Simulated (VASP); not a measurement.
**Dynamics of BaZnSbF at finite temperature**

Wanted: temperature, pressure and structure of BaZnSbF along a short trajectory. The start is a cell from a database of measured crystal structures.

Calculated with VASP 6.6.1; LDA; plane waves and PAW (Ba_sv, Sb, Zn, F).

### 1. The structure

It takes space group P4/nmm (No. 129, tetragonal). The conventional cell has a = 4.438 Å, b = 4.438 Å, c = 9.779 Å, α = 90.00°, β = 90.00°, γ = 90.00°. Nearest to Ba lie 4 F at 2.66 Å. Sb has 4 Zn at 2.75 Å nearest. Nearest to Zn lie 4 Sb at 2.75 Å. Nearest to F lie 4 Ba at 2.66 Å. Farther neighbours and most contacts between anions are not listed.

As a file:

```xyz
8
Lattice="4.4383 0.0000 0.0000 0.0000 4.4383 0.0000 0.0000 0.0000 9.7789" Properties=species:S:1:pos:R:3 pbc="T T T"
Ba    2.2192    0.0000    6.3486
Ba    0.0000    2.2192    3.4303
Sb    0.0000    2.2192    8.1552
Sb    2.2192    0.0000    1.6237
Zn    0.0000    0.0000    0.0000
Zn    2.2192    2.2192    0.0000
F     0.0000    0.0000    4.8895
F     2.2192    2.2192    4.8895
```

### 2. Relax the host

First cell and atoms are relaxed at a raised cutoff, so that later runs start from this functional's own cell.

INCAR reads:

```
SYSTEM = BaZnSbF
PREC = Accurate
ENCUT = 520
EDIFF = 1E-06
NELM = 120
ISMEAR = 0
SIGMA = 0.1
LREAL = .FALSE.
ALGO = Normal
GGA = CA
NBANDS = 42
LORBIT = 11
LWAVE = .FALSE.
LCHARG = .FALSE.
KPAR = 4
LASPH = .TRUE.
IBRION = 2
NSW = 40
ISIF = 3
EDIFFG = -0.02
POTIM = 0.4
```

POSCAR reads:

```
BaZnSbF
1.0
    4.4383500000      0.0000000000      0.0000000000
    0.0000000000      4.4383500000      0.0000000000
    0.0000000000      0.0000000000      9.7789100000
Ba Sb Zn F
2 2 2 2
Direct
    0.5000000000      0.0000000000      0.6492100000
    0.0000000000      0.5000000000      0.3507900000
    0.0000000000      0.5000000000      0.8339600000
    0.5000000000      0.0000000000      0.1660400000
    0.0000000000      0.0000000000      0.0000000000
    0.5000000000      0.5000000000      0.0000000000
    0.0000000000      0.0000000000      0.5000000000
    0.5000000000      0.5000000000      0.5000000000
```

KPOINTS reads:

```
Automatic mesh
0
Gamma
4 4 2
0 0 0
```

Potentials, in the order of the species: Ba_sv, Sb, Zn and F (LDA family, release 64).

The run is started by

```console
> mpirun -np 4 vasp_std
```

The log of the run:

```text
[banner, memory and clock lines left out]
running    4 mpi-ranks, on    1 nodes
 distrk:  each k-point on    1 cores,    4 groups
 distr:  one band on    1 cores,    1 groups

 POSCAR found type information on POSCAR BaSbZnF
 POSCAR found :  4 types and       8 ions
 LDA part: xc-table for (Slater(with rela. corr.)+CA(PZ))
 , standard interpolation
 POSCAR, INCAR and KPOINTS ok, starting setup
 FFT: planning ... GRIDC
 FFT: planning ... GRID_SOFT
 FFT: planning ... GRID
 WAVECAR not read
 entering main loop
       N       E                     dE             d eps       ncg     rms          rms(c)
DAV:   1     0.668547692003E+03    0.66855E+03   -0.29788E+04  1008   0.163E+03
DAV:   2     0.504934583672E+02   -0.61805E+03   -0.59285E+03  1142   0.393E+02
DAV:   3    -0.348733450179E+02   -0.85367E+02   -0.84768E+02  1158   0.162E+02
DAV:   4    -0.395329642366E+02   -0.46596E+01   -0.46483E+01  1424   0.314E+01
DAV:   5    -0.396374426906E+02   -0.10448E+00   -0.10441E+00  1454   0.437E+00    0.106E+01
DAV:   6    -0.369482072202E+02    0.26892E+01   -0.11957E+01  1282   0.333E+01    0.621E+00
DAV:   7    -0.369242276004E+02    0.23980E-01   -0.17219E+00  1170   0.786E+00    0.349E+00
DAV:   8    -0.368660986249E+02    0.58129E-01   -0.20534E-01  1214   0.229E+00    0.818E-01
DAV:   9    -0.368572082258E+02    0.88904E-02   -0.45052E-02  1352   0.947E-01    0.186E-01
DAV:  10    -0.368575527954E+02   -0.34457E-03   -0.53484E-03  1244   0.431E-01    0.949E-02
DAV:  11    -0.368576096599E+02   -0.56865E-04   -0.78705E-04  1318   0.179E-01    0.320E-02
DAV:  12    -0.368576066648E+02    0.29951E-05   -0.14133E-04  1388   0.572E-02    0.784E-03
DAV:  13    -0.368576072166E+02   -0.55183E-06   -0.13978E-05  1332   0.167E-02    0.299E-03
DAV:  14    -0.368576073641E+02   -0.14743E-06   -0.10622E-06   738   0.571E-03
   1 F= -.36857607E+02 E0= -.36853944E+02  d E =-.368576E+02
 curvature:   0.00 expect dE= 0.000E+00 dE for cont linesearch  0.000E+00
 trial: gam= 0.00000 g(F)=  0.309E-02 g(S)=  0.173E+00 ort = 0.000E+00 (trialstep = 0.100E+01)
 search vector abs. value=  0.176E+00
 bond charge predicted
       N       E                     dE             d eps       ncg     rms          rms(c)
DAV:   1    -0.386561629876E+02   -0.17986E+01   -0.29511E+01  1110   0.460E+01    0.969E+00
DAV:   2    -0.371591065402E+02    0.14971E+01   -0.85008E+00  1216   0.385E+01    0.276E+00
DAV:   3    -0.370048968834E+02    0.15421E+00   -0.50056E-01  1246   0.652E+00    0.144E+00
DAV:   4    -0.369513402106E+02    0.53557E-01   -0.17658E-01  1326   0.192E+00    0.480E-01
DAV:   5    -0.369494729971E+02    0.18672E-02   -0.15948E-02  1300   0.681E-01    0.275E-01
DAV:   6    -0.369489590526E+02    0.51394E-03   -0.24740E-03  1472   0.355E-01    0.121E-01
DAV:   7    -0.369488867141E+02    0.72338E-04   -0.80925E-04  1262   0.168E-01    0.321E-02
DAV:   8    -0.369488896543E+02   -0.29402E-05   -0.80593E-05  1172   0.465E-02    0.205E-02
DAV:   9    -0.369488882364E+02    0.14179E-05   -0.57195E-06  1270   0.131E-02    0.854E-03
DAV:  10    -0.369488876901E+02    0.54626E-06   -0.35634E-06   976   0.172E-02
   2 F= -.36948888E+02 E0= -.36945334E+02  d E =-.912803E-01
[... from here on, the cycles between the ionic steps are left out ...]
   3 F= -.36948892E+02 E0= -.36945339E+02  d E =-.912850E-01
   4 F= -.36955803E+02 E0= -.36952267E+02  d E =-.691068E-02
   5 F= -.36967091E+02 E0= -.36963587E+02  d E =-.181991E-01
   6 F= -.36967727E+02 E0= -.36964230E+02  d E =-.188351E-01
   7 F= -.36969240E+02 E0= -.36965744E+02  d E =-.151213E-02
   8 F= -.36970396E+02 E0= -.36966905E+02  d E =-.266895E-02
   9 F= -.36970133E+02 E0= -.36966645E+02  d E =0.263130E-03
 trial-energy change:    0.000263  1 .order    0.000251   -0.001232    0.001734
 step:   1.0168(harm=  1.0318)  dis= 0.00169  next Energy=   -36.970648 (dE=-0.251E-03)
 bond charge predicted
       N       E                     dE             d eps       ncg     rms          rms(c)
DAV:   1    -0.369792454023E+02   -0.91122E-02   -0.19781E-01  1052   0.361E+00    0.691E-01
DAV:   2    -0.369718867883E+02    0.73586E-02   -0.38945E-02  1170   0.209E+00    0.216E-01
DAV:   3    -0.369709963275E+02    0.89046E-03   -0.15219E-03  1148   0.294E-01    0.118E-01
DAV:   4    -0.369706612892E+02    0.33504E-03   -0.99819E-04  1336   0.162E-01    0.286E-02
DAV:   5    -0.369706581723E+02    0.31169E-05   -0.78117E-05  1226   0.550E-02    0.223E-02
DAV:   6    -0.369706537985E+02    0.43738E-05   -0.13894E-05  1254   0.247E-02    0.839E-03
DAV:   7    -0.369706533984E+02    0.40007E-06   -0.56797E-06  1182   0.136E-02
  10 F= -.36970653E+02 E0= -.36967163E+02  d E =-.256971E-03
 curvature:  -0.82 expect dE=-0.668E-05 dE for cont linesearch -0.118E-05
 trial: gam=-0.04877 g(F)=  0.362E-05 g(S)=  0.452E-05 ort = 0.337E-04 (trialstep = 0.219E+01)
 search vector abs. value=  0.673E-05
 reached required accuracy - stopping structural energy minimisation
```

It took 4 min on 4 MPI ranks of Intel Xeon Platinum 8375C at 2.90GHz (Ice Lake), shared host; peak memory 1.3 GiB; 16 min of CPU time.

Lines that name or quote the potential files are left out of all logs, and their timing lines are given in words.

Parts of OUTCAR (step 2):

```text
ion  position               nearest neighbor table
   1  0.500  0.000  0.649-   7 2.66   8 2.66   8 2.66   7 2.66   3 3.62   3 3.62   3 3.62   3 3.62
                             2 4.29   2 4.29   2 4.29   2 4.29
   2  0.000  0.500  0.351-   7 2.66   8 2.66   7 2.66   8 2.66   4 3.62   4 3.62   4 3.62   4 3.62
                             1 4.29   1 4.29   1 4.29   1 4.29
   3  0.000  0.500  0.834-   5 2.75   6 2.75   5 2.75   6 2.75   1 3.62   1 3.62   1 3.62   1 3.62

  LATTYP: Found a simple tetragonal cell.
 ALAT       =     4.4383500000
 C/A-ratio  =     2.2032759922

 Subroutine GETGRP returns: Found 16 space group operations
 (whereof  8 operations were pure point group operations)

The static configuration has the point symmetry D_2d.
 The point group associated with its full space group is D_4h.

 Found     12 irreducible k-points:

   k-points           NKPTS =     12   k-points in BZ     NKDIM =     12   number of bands    NBANDS=     42

   dimension x,y,z NGX =    36 NGY =   36 NGZ =   80
   dimension x,y,z NGXF=    72 NGYF=   72 NGZF=  160

   ENCUT  =  520.0 eV  38.22 Ry    6.18 a.u.   8.25  8.25 18.18*2*pi/ulx,y,z

   NELECT =      68.0000    total number of electrons

 k-points in reciprocal lattice and weights: Automatic mesh
   0.00000000  0.00000000  0.00000000       0.031
   0.25000000  0.00000000  0.00000000       0.125
   0.50000000  0.00000000  0.00000000       0.062
   0.25000000  0.25000000  0.00000000       0.125
   0.50000000  0.25000000  0.00000000       0.125
   0.50000000  0.50000000  0.00000000       0.031
   0.00000000  0.00000000  0.50000000       0.031
   0.25000000  0.00000000  0.50000000       0.125
   0.50000000  0.00000000  0.50000000       0.062
   0.25000000  0.25000000  0.50000000       0.125
   0.50000000  0.25000000  0.50000000       0.125
   0.50000000  0.50000000  0.50000000       0.031

 average (electrostatic) potential at core
       1 -34.7029       2 -34.7029       3 -88.5666       4 -88.5666       5 -36.5220
       6 -36.5220       7 -75.8665       8 -75.8665

 E-fermi :   4.2748

 k-point     1 :       0.0000    0.0000    0.0000
  band No.  band energies     occupation
    ...
     31       2.0591      2.00000
     32       3.5608      2.00000
     33       3.5872      2.00000
     34       4.2855      0.87977
     35       4.2855      0.87977
     36       5.4510      0.00000
     37       6.1755      0.00000
     38       6.4747      0.00000
     39       7.0983      0.00000
     40       8.1125      0.00000
    ...

 k-point     2 :       0.2500    0.0000    0.0000
  band No.  band energies     occupation
    ...
     30       0.3328      2.00000
     31       2.4292      2.00000
     32       2.7043      2.00000
     33       3.5142      2.00000
     34       4.0098      1.99982
     35       4.8864      0.00000
     36       6.3910      0.00000
     37       6.5442      0.00000
     38       7.3023      0.00000
     39       7.5514      0.00000
    ...

 k-point     3 :       0.5000    0.0000    0.0000
  band No.  band energies     occupation
    ...
     30      -0.3812      2.00000
     31       2.9216      2.00000
     32       2.9216      2.00000
     33       3.2728      2.00000
     34       3.2728      2.00000
     35       5.6972      0.00000
     36       5.6972      0.00000
     37       6.5453      0.00000
     38       6.5453      0.00000
     39       7.2674      0.00000
    ...

  Total       -0.0100912     -0.0100912     -0.0270893      0.0000000     -0.0000000      0.0000000
  in kB       -0.0893808     -0.0893808     -0.2399391      0.0000000     -0.0000000      0.0000000
  external PRESSURE =      -0.1395669 kB  Pullay stress =       0.0000000 kB

  energy-cutoff  :      520.00
  volume of cell :      180.89
      direct lattice vectors                 reciprocal lattice vectors
     4.403290908 -0.000000000  0.000000000     0.227102869  0.000000000  0.000000000
     0.000000000  4.403290908  0.000000000    -0.000000000  0.227102869  0.000000000
     0.000000000 -0.000000000  9.329373173    -0.000000000 -0.000000000  0.107188337

 POSITION                                       TOTAL-FORCE (eV/Angst)
 -----------------------------------------------------------------------------------
      2.20165     -0.00000      6.08304        -0.000000     -0.000000      0.006457
      0.00000      2.20165      3.24634         0.000000      0.000000     -0.006457
      0.00000      2.20165      7.75341         0.000000      0.000000     -0.002279
      2.20165     -0.00000      1.57597         0.000000     -0.000000      0.002279
      0.00000      0.00000      0.00000         0.000000      0.000000      0.000000
      2.20165      2.20165      0.00000         0.000000     -0.000000      0.000000
      0.00000     -0.00000      4.66469         0.000000     -0.000000      0.000000
      2.20165      2.20165      4.66469        -0.000000     -0.000000      0.000000
 -----------------------------------------------------------------------------------
    total drift:                                0.000000      0.000000     -0.000000

  FREE ENERGIE OF THE ION-ELECTRON SYSTEM (eV)
  ---------------------------------------------------
  free  energy   TOTEN  =       -36.9706533984 eV

  energy  without entropy=      -36.9636733078  energy(sigma->0) =      -36.96716335

 reached required accuracy - stopping structural energy minimisation

 total charge
# of ion       s       p       d       tot
------------------------------------------
    1        2.004   5.607   0.302   7.913
    2        2.004   5.607   0.302   7.913
    3        1.132   1.408   0.021   2.561
    4        1.132   1.408   0.021   2.561
    5        0.582   0.439   9.747  10.768
    6        0.582   0.439   9.747  10.768
    7        1.727   4.341   0.000   6.067
    8        1.727   4.341   0.000   6.067
--------------------------------------------------
tot         10.889  23.590  20.140  54.619

[... 3 further parts left out ...]
```

CONTCAR:

```
BaZnSbF
   1.00000000000000
     4.4032909077681417   -0.0000000000000000    0.0000000000000000
     0.0000000000000000    4.4032909077681417    0.0000000000000000
     0.0000000000000000   -0.0000000000000000    9.3293731729409668
  Ba              Sb              Zn              F
     2     2     2     2
Direct
     0.5000000000000000    0.0000000000000000    0.6520305275392380
     0.0000000000000000    0.5000000000000000    0.3479694724607620
     0.0000000000000000    0.5000000000000000    0.8310747609183998
     0.5000000000000000    0.0000000000000000    0.1689252390816002
     0.0000000000000000    0.0000000000000000    0.0000000000000000
     0.5000000000000000    0.5000000000000000    0.0000000000000000
     0.0000000000000000    0.0000000000000000    0.5000000000000000
     0.5000000000000000    0.5000000000000000    0.5000000000000000
```

The k-mesh is coarse for a metal. Harder data sets than Ba_sv exist (the GW ones), and pressures, volumes and forces can shift noticeably with them. The run keeps the 16 symmetry operations of its start, so it cannot find a distortion of lower symmetry.

The steps of the relaxation:

| step | energy less that of the first step (eV) | largest force (eV/Å) | pressure (GPa) | volume (Å³) |
| --- | --- | --- | --- | --- |
| 1 | 0.0000 | 0.1973 | -2.86 | 192.63 |
| 2 | -0.0913 | 0.2154 | -0.04 | 183.21 |
| 3 | -0.0913 | 0.2185 | 0.00 | 183.11 |
| 4 | -0.0982 | 0.1566 | -0.01 | 182.68 |
| 5 | -0.1095 | 0.0559 | 0.04 | 181.36 |
| 6 | -0.1101 | 0.0772 | 0.04 | 180.98 |
| 7 | -0.1116 | 0.0560 | 0.00 | 181.10 |
| 8 | -0.1128 | 0.0161 | -0.16 | 181.33 |
| 9 | -0.1125 | 0.0390 | 0.22 | 180.25 |
| 10 | -0.1130 | 0.0065 | -0.01 | 180.89 |

| conventional cell, symmetrised | before | after | change |
| --- | --- | --- | --- |
| a (Å) | 4.438 | 4.403 | -0.8 % |
| b (Å) | 4.438 | 4.403 | -0.8 % |
| c (Å) | 9.779 | 9.329 | -4.6 % |
| volume (Å³/atom) | 24.08 | 22.61 | -6.1 % |

The atoms that moved most (Å, as changes of fractional coordinates times the final cell):

| atom | dx | dy | dz | length |
| --- | --- | --- | --- | --- |
| Sb4 | 0.000 | 0.000 | 0.027 | 0.027 |
| Sb3 | 0.000 | 0.000 | -0.027 | 0.027 |
| Ba1 | 0.000 | 0.000 | 0.026 | 0.026 |
| Ba2 | 0.000 | 0.000 | -0.026 | 0.026 |

The relaxed structure:

```xyz
8
Lattice="4.4033 0.0000 0.0000 0.0000 4.4033 0.0000 0.0000 0.0000 9.3294" Properties=species:S:1:pos:R:3 pbc="T T T"
Ba    2.2016    0.0000    6.0830
Ba    0.0000    2.2016    3.2463
Sb    0.0000    2.2016    7.7534
Sb    2.2016    0.0000    1.5760
Zn    0.0000    0.0000    0.0000
Zn    2.2016    2.2016    0.0000
F     0.0000    0.0000    4.6647
F     2.2016    2.2016    4.6647
```

This step gave:

* electronic cycles: 79
* electrons: 68
* free energy (TOTEN): -36.97 eV
* energy at zero smearing: -36.97 eV
* Fermi energy: 4.275 eV
* metallic: yes

The run ended after 10 ionic steps, 0.113 eV below its first step, once forces and stress met EDIFFG = -0.02.

An edge changed by 5 % against the database cell. In a metal the coarse mesh may share the blame.

[end of part 1 of 6]

[Lines on the potential files, build, host, timing and source positions are cut from VASP's logs without a mark.]

[Logs are printed without paths, hosts, clocks, repeated set-up lines and the standing remarks that a program may print on its own settings, such as how far it seeks lower states.]

[Hosts, paths, dates, database ids (printed as entryN), source tags and the programs' standing remarks are cut or masked in the printed files.]

[Runs that stopped without an error message from VASP are left out.]
